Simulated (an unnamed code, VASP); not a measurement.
## SnS in two plane-wave programs

One calculation is typed for both programs; each brings its own data sets. How far apart do they land? The cell is taken from a series of runs on this material, whose earlier steps may have relaxed, scaled, displaced or heated it; both programs get it as it stands.

Calculated with the unnamed code; plane waves, with VASP 6.6.1 beside it; LDA.

## 1. Set-up

The structure is orthorhombic, space group Aem2 (No. 39). The conventional cell has a = 10.957 Å, b = 5.667 Å, c = 5.681 Å, α = 90.00°, β = 90.00°, γ = 90.00°. Sn has 5 S at 2.54 to 2.96 Å nearest. Nearest to S lie 5 Sn at 2.54 to 2.96 Å. Farther neighbours and most contacts between anions are not listed.

## 2. VASP: zone-centre phonons, LDA

Second derivatives magnify differences that forces hide, and they need a tight electronic threshold.

Lines of VASP's logs that name or quote its potential files are left out.

Input file INCAR:

```
SYSTEM = SnS
PREC = Accurate
ENCUT = 500
EDIFF = 1E-08
NELM = 120
ISMEAR = -1
SIGMA = 0.05
LREAL = .FALSE.
ALGO = Normal
GGA = CA
NBANDS = 26
LORBIT = 11
LWAVE = .FALSE.
LCHARG = .FALSE.
ISIF = 2
IBRION = 8
LASPH = .TRUE.
GGA_COMPAT = .FALSE.
EFERMI = MIDGAP
KPAR = 2
```

Input file POSCAR:

```
SnS
1.0
   10.9569281486      0.0000000000      0.0000000000
    0.0000000000      2.8334372432      2.8407474316
    0.0000000000     -2.8334372432      2.8407474316
Sn S
2 2
Direct
    0.1308144865      0.2531439392      0.7531439392
    0.8691855135      0.7531439392      0.2531439392
    0.1007684112      0.7708560608      0.2708560608
    0.8992315888      0.2708560608      0.7708560608
```

Input file KPOINTS:

```
Automatic mesh
0
Gamma
4 8 8
0 0 0
```

PAW data sets: Sn_d and S (LDA family, release 64).

Command:

```sh
> mpirun -np 2 vasp_std
```

Numbers of over 12 decimals in the logs are rounded to 6 here.

Output:

```text
[banner, memory and clock lines left out]
running    2 mpi-ranks, on    1 nodes
 distrk:  each k-point on    1 cores,    2 groups
 distr:  one band on    1 cores,    1 groups

 POSCAR found type information on POSCAR SnS
 POSCAR found :  2 types and       4 ions
 LDA part: xc-table for (Slater(with rela. corr.)+CA(PZ))
 , standard interpolation
 POSCAR, INCAR and KPOINTS ok, starting setup
 FFT: planning ... GRIDC
 FFT: planning ... GRID_SOFT
 FFT: planning ... GRID
 WAVECAR not read
 entering main loop
       N       E                     dE             d eps       ncg     rms          rms(c)
DAV:   1     0.346628753274E+03    0.34663E+03   -0.18792E+04  3276   0.160E+03
DAV:   2     0.297071976881E+02   -0.31692E+03   -0.31071E+03  3558   0.394E+02
DAV:   3    -0.181323644966E+02   -0.47840E+02   -0.47081E+02  4174   0.158E+02
DAV:   4    -0.204530002961E+02   -0.23206E+01   -0.23130E+01  3842   0.367E+01
DAV:   5    -0.205315767091E+02   -0.78576E-01   -0.78485E-01  4702   0.699E+00    0.850E+00
DAV:   6    -0.197764850266E+02    0.75509E+00   -0.20389E+00  4394   0.779E+00    0.564E+00
DAV:   7    -0.197421636042E+02    0.34321E-01   -0.48385E-01  4068   0.298E+00    0.202E+00
DAV:   8    -0.197242176758E+02    0.17946E-01   -0.79879E-02  4320   0.170E+00    0.307E-01
DAV:   9    -0.197203672479E+02    0.38504E-02   -0.14121E-02  4292   0.657E-01    0.142E-01
DAV:  10    -0.197199136882E+02    0.45356E-03   -0.74629E-03  3664   0.397E-01    0.115E-01
DAV:  11    -0.197203167836E+02   -0.40310E-03   -0.95698E-04  4120   0.159E-01    0.965E-02
DAV:  12    -0.197216703175E+02   -0.13535E-02   -0.11055E-03  4140   0.144E-01    0.805E-02
DAV:  13    -0.197218824958E+02   -0.21218E-03   -0.89973E-05  4386   0.471E-02    0.319E-02
DAV:  14    -0.197219630852E+02   -0.80589E-04   -0.20819E-05  4356   0.238E-02    0.195E-02
DAV:  15    -0.197219981723E+02   -0.35087E-04   -0.25850E-05  4506   0.215E-02    0.234E-03
DAV:  16    -0.197220044892E+02   -0.63169E-05   -0.19986E-06  3990   0.617E-03    0.429E-03
DAV:  17    -0.197220051707E+02   -0.68148E-06   -0.12814E-07  3590   0.160E-03    0.104E-03
DAV:  18    -0.197220054833E+02   -0.31259E-06   -0.22450E-07  3382   0.226E-03    0.736E-04
DAV:  19    -0.197220054852E+02   -0.19081E-08   -0.13879E-08  3090   0.930E-04
   1 F= -.19722005E+02 E0= -.19722005E+02  d E =-.793184E-06
 Linear response reoptimize wavefunctions to high precision
DAV:   1    -0.197220054862E+02   -0.10577E-08   -0.21598E-09  2740   0.315E-04
DAV:   2    -0.197220054863E+02   -0.49113E-10   -0.29121E-10  2166   0.152E-04
 Linear response DOF=           6
 Linear response progress:
  Degree of freedom:   1/  6
       N       E                     dE             d eps       ncg     rms          rms(c)
RMM:   1    -0.232032950370E+00   -0.23203E+00    0.42405E-01  5020   0.964E+00
RMM:   2    -0.237918234453E+00   -0.58853E-02   -0.20176E-02  6896   0.107E+00    0.132E-01
RMM:   3    -0.237963503391E+00   -0.45269E-04   -0.29166E-03  8185   0.358E-01    0.772E-02
RMM:   4    -0.237773916454E+00    0.18959E-03   -0.42334E-04  8116   0.108E-01    0.312E-02
RMM:   5    -0.237730478383E+00    0.43438E-04   -0.20669E-05  8177   0.362E-02    0.829E-03
RMM:   6    -0.237744776844E+00   -0.14298E-04   -0.23016E-06  7897   0.141E-02    0.325E-03
RMM:   7    -0.237761923075E+00   -0.17146E-04   -0.80129E-06  7935   0.627E-03    0.100E-03
RMM:   8    -0.237767186474E+00   -0.52634E-05   -0.10612E-05  7292   0.331E-03    0.703E-04
RMM:   9    -0.237767046595E+00    0.13988E-06   -0.13045E-07  7292   0.225E-03    0.287E-04
RMM:  10    -0.237770120620E+00   -0.30740E-05   -0.18183E-06  8002   0.112E-03    0.193E-04
RMM:  11    -0.237771195790E+00   -0.10752E-05   -0.15077E-06  7798   0.566E-04    0.984E-05
RMM:  12    -0.237771301466E+00   -0.10568E-06    0.99224E-08  7569   0.333E-04    0.817E-05
RMM:  13    -0.237771591263E+00   -0.28980E-06   -0.51677E-07  8226   0.191E-04    0.335E-05
RMM:  14    -0.237771625661E+00   -0.34398E-07   -0.36216E-07  8260   0.989E-05    0.107E-05
RMM:  15    -0.237771644152E+00   -0.18490E-07   -0.21578E-08  8437   0.523E-05    0.678E-06
RMM:  16    -0.237771688615E+00   -0.44464E-07    0.46678E-08  8352   0.342E-05    0.302E-06
RMM:  17    -0.237771691290E+00   -0.26748E-08    0.77158E-08  8778   0.240E-05    0.928E-07
 first order change of Fermi-energy  -0.47885E+00
 force on displaced ion       1 direction 1 :  -7.673   0.000  -0.102
 Linear response progress:
  Degree of freedom:   2/  6
       N       E                     dE             d eps       ncg     rms          rms(c)
RMM:   1    -0.215643844419E+00   -0.21564E+00    0.48362E-01  8516   0.101E+01
RMM:   2    -0.221399477264E+00   -0.57556E-02   -0.16355E-02 12187   0.864E-01    0.860E-02
RMM:   3    -0.221330253656E+00    0.69224E-04   -0.13955E-03 13259   0.247E-01    0.463E-02
RMM:   4    -0.221092352755E+00    0.23790E-03   -0.13089E-04 13302   0.780E-02    0.151E-02
RMM:   5    -0.221042234165E+00    0.50119E-04   -0.18122E-05 13860   0.272E-02    0.425E-03
RMM:   6    -0.221050355840E+00   -0.81217E-05   -0.37081E-06 14003   0.957E-03    0.194E-03
RMM:   7    -0.221054831378E+00   -0.44755E-05   -0.12043E-06 14133   0.397E-03    0.105E-03
RMM:   8    -0.221054510237E+00    0.32114E-06   -0.42590E-07 13683   0.174E-03    0.164E-04
[...]
Linear response progress:
  Degree of freedom:   3/  6
       N       E                     dE             d eps       ncg     rms          rms(c)
RMM:   1    -0.215824101462E+00   -0.21582E+00    0.47143E-01  5052   0.100E+01
RMM:   2    -0.221423944966E+00   -0.55998E-02   -0.16265E-02  7171   0.876E-01    0.891E-02
RMM:   3    -0.221364296709E+00    0.59648E-04   -0.14021E-03  7836   0.249E-01    0.479E-02
RMM:   4    -0.221123932301E+00    0.24036E-03   -0.12025E-04  7851   0.797E-02    0.153E-02
RMM:   5    -0.221077537728E+00    0.46395E-04   -0.99264E-06  8217   0.276E-02    0.451E-03
RMM:   6    -0.221086709315E+00   -0.91716E-05   -0.11538E-06  8265   0.992E-03    0.200E-03
RMM:   7    -0.221092209846E+00   -0.55005E-05    0.35059E-07  8344   0.412E-03    0.100E-03
RMM:   8    -0.221091669938E+00    0.53991E-06   -0.29216E-09  7768   0.192E-03    0.954E-05
RMM:   9    -0.221091193051E+00    0.47689E-06    0.28591E-08  8395   0.878E-04    0.645E-05
RMM:  10    -0.221091073674E+00    0.11938E-06   -0.14714E-07  7893   0.389E-04    0.975E-05
RMM:  11    -0.221090931888E+00    0.14179E-06   -0.16690E-07  8663   0.203E-04    0.290E-05
RMM:  12    -0.221091120407E+00   -0.18852E-06   -0.20636E-07  8184   0.132E-04    0.206E-05
RMM:  13    -0.221091127550E+00   -0.71429E-08    0.14556E-09  8759   0.758E-05    0.744E-06
 first order change of Fermi-energy   0.82982E-01
 force on displaced ion       1 direction 3 :  -0.090   0.000  -0.748
 Linear response progress:
  Degree of freedom:   4/  6
       N       E                     dE             d eps       ncg     rms          rms(c)
RMM:   1    -0.127440133513E+00   -0.12744E+00    0.37497E-02  8507   0.167E+00
RMM:   2    -0.125438877032E+00    0.20013E-02   -0.46240E-03  6572   0.403E-01    0.130E-01
RMM:   3    -0.125523905745E+00   -0.85029E-04   -0.58776E-04  6670   0.165E-01    0.537E-02
RMM:   4    -0.125688477153E+00   -0.16457E-03   -0.13772E-04  7372   0.867E-02    0.174E-02
RMM:   5    -0.125670707105E+00    0.17770E-04    0.43217E-05  7402   0.319E-02    0.878E-03
RMM:   6    -0.125665009276E+00    0.56978E-05    0.38822E-05  7796   0.139E-02    0.458E-03
RMM:   7    -0.125669514141E+00   -0.45049E-05   -0.11058E-05  7176   0.487E-03    0.114E-03
RMM:   8    -0.125670832545E+00   -0.13184E-05    0.67626E-06  7260   0.241E-03    0.660E-04
RMM:   9    -0.125669168518E+00    0.16640E-05   -0.10918E-06  7677   0.162E-03    0.394E-04
RMM:  10    -0.125669571999E+00   -0.40348E-06   -0.22828E-07  7690   0.707E-04    0.168E-04
RMM:  11    -0.125669567603E+00    0.43960E-08    0.19983E-07  7899   0.356E-04    0.777E-05
RMM:  12    -0.125669827054E+00   -0.25945E-06   -0.55219E-07  7852   0.166E-04    0.508E-05
RMM:  13    -0.125670301361E+00   -0.47431E-06    0.54089E-08  6925   0.161E-04    0.221E-05
RMM:  14    -0.125670272624E+00    0.28738E-07    0.14058E-07  8305   0.709E-05    0.135E-05
RMM:  15    -0.125670275877E+00   -0.32535E-08   -0.20075E-07  7506   0.437E-05    0.546E-06
RMM:  16    -0.125670289894E+00   -0.14017E-07   -0.12712E-07  8473   0.287E-05    0.267E-06
RMM:  17    -0.125670300158E+00   -0.10264E-07    0.22205E-08  7598   0.237E-05    0.977E-07
RMM:  18    -0.125670295029E+00    0.51290E-08    0.32508E-08  6608   0.209E-05    0.298E-07
 first order change of Fermi-energy   0.20728E+00
 force on displaced ion       3 direction 1 :  -6.995   0.000  -0.145
 Linear response progress:
  Degree of freedom:   5/  6
       N       E                     dE             d eps       ncg     rms          rms(c)
RMM:   1    -0.109369970432E+00   -0.10937E+00    0.20963E-02 14315   0.145E+00
RMM:   2    -0.106429920563E+00    0.29400E-02   -0.40492E-03 11729   0.313E-01    0.107E-01
RMM:   3    -0.106788301084E+00   -0.35838E-03   -0.44214E-04 12648   0.943E-02    0.462E-02
RMM:   4    -0.107092690273E+00   -0.30439E-03   -0.76924E-05 13025   0.411E-02    0.122E-02
RMM:   5    -0.107152737964E+00   -0.60048E-04   -0.67576E-06 13443   0.143E-02    0.706E-03
RMM:   6    -0.107134212247E+00    0.18526E-04   -0.42500E-07 13213   0.430E-03    0.310E-03
RMM:   7    -0.107145660395E+00   -0.11448E-04   -0.30340E-07 13128   0.177E-03    0.812E-04
RMM:   8    -0.107142873884E+00    0.27865E-05   -0.10451E-08 13799   0.622E-04    0.263E-04
RMM:   9    -0.107142439227E+00    0.43466E-06   -0.18790E-08 13130   0.229E-04    0.492E-05
RMM:  10    -0.107142793274E+00   -0.35405E-06   -0.47194E-08 14014   0.950E-05    0.294E-05
RMM:  11    -0.107142645048E+00    0.14823E-06    0.72734E-07 13802   0.568E-05    0.914E-06
RMM:  12    -0.107142654621E+00   -0.95731E-08   -0.20293E-07 14684   0.328E-05    0.605E-06
RMM:  13    -0.107142690775E+00   -0.36154E-07    0.44220E-08 12055   0.267E-05    0.130E-06
RMM:  14    -0.107142693583E+00   -0.28075E-08    0.44204E-08 10702   0.234E-05    0.572E-07
 first order change of Fermi-energy   0.16506E-03
 force on displaced ion       3 direction 2 :   0.007  -1.933  -0.001
 Linear response progress:
  Degree of freedom:   6/  6
       N       E                     dE             d eps       ncg     rms          rms(c)
RMM:   1    -0.109214828776E+00   -0.10921E+00    0.22643E-02  8429   0.146E+00
RMM:   2    -0.106412344650E+00    0.28025E-02   -0.43072E-03  6851   0.330E-01    0.110E-01
RMM:   3    -0.106771104351E+00   -0.35876E-03   -0.49066E-04  7488   0.997E-02    0.474E-02
RMM:   4    -0.107076323884E+00   -0.30522E-03   -0.82445E-05  7669   0.421E-02    0.125E-02
RMM:   5    -0.107133426527E+00   -0.57103E-04   -0.49915E-06  7928   0.145E-02    0.706E-03
RMM:   6    -0.107115443342E+00    0.17983E-04   -0.23218E-07  7878   0.455E-03    0.315E-03
RMM:   7    -0.107126859037E+00   -0.11416E-04   -0.13060E-06  7614   0.184E-03    0.871E-04
RMM:   8    -0.107124779850E+00    0.20792E-05   -0.11390E-07  8214   0.618E-04    0.248E-04
RMM:   9    -0.107123886856E+00    0.89299E-06    0.48309E-08  7590   0.283E-04    0.113E-04
RMM:  10    -0.107124280496E+00   -0.39364E-06   -0.26510E-07  7916   0.117E-04    0.102E-04
RMM:  11    -0.107124234580E+00    0.45916E-07    0.56354E-07  7602   0.985E-05    0.234E-05
RMM:  12    -0.107124245234E+00   -0.10654E-07    0.13742E-07  8744   0.534E-05    0.127E-05
RMM:  13    -0.107124346494E+00   -0.10126E-06   -0.21592E-08  7856   0.423E-05    0.955E-06
RMM:  14    -0.107124340428E+00    0.60663E-08   -0.88678E-08  8409   0.281E-05    0.504E-06
 first order change of Fermi-energy  -0.82949E-01
 force on displaced ion       3 direction 3 :  -0.148   0.000  -2.232
 Linear response finished
```

(Continued in part 2 of 2.)

[Lines on the potential files, build, host, timing and source positions are cut from VASP's logs without a mark.]

[Logs are printed without paths, hosts, clocks, repeated set-up lines and the standing remarks that a program may print on its own settings, such as how far it seeks lower states.]

[Hosts, paths, dates, database ids (printed as entryN), source tags and the programs' standing remarks are cut or masked in the printed files.]

[VASP runs that did not converge can be left out without a line of their own.]
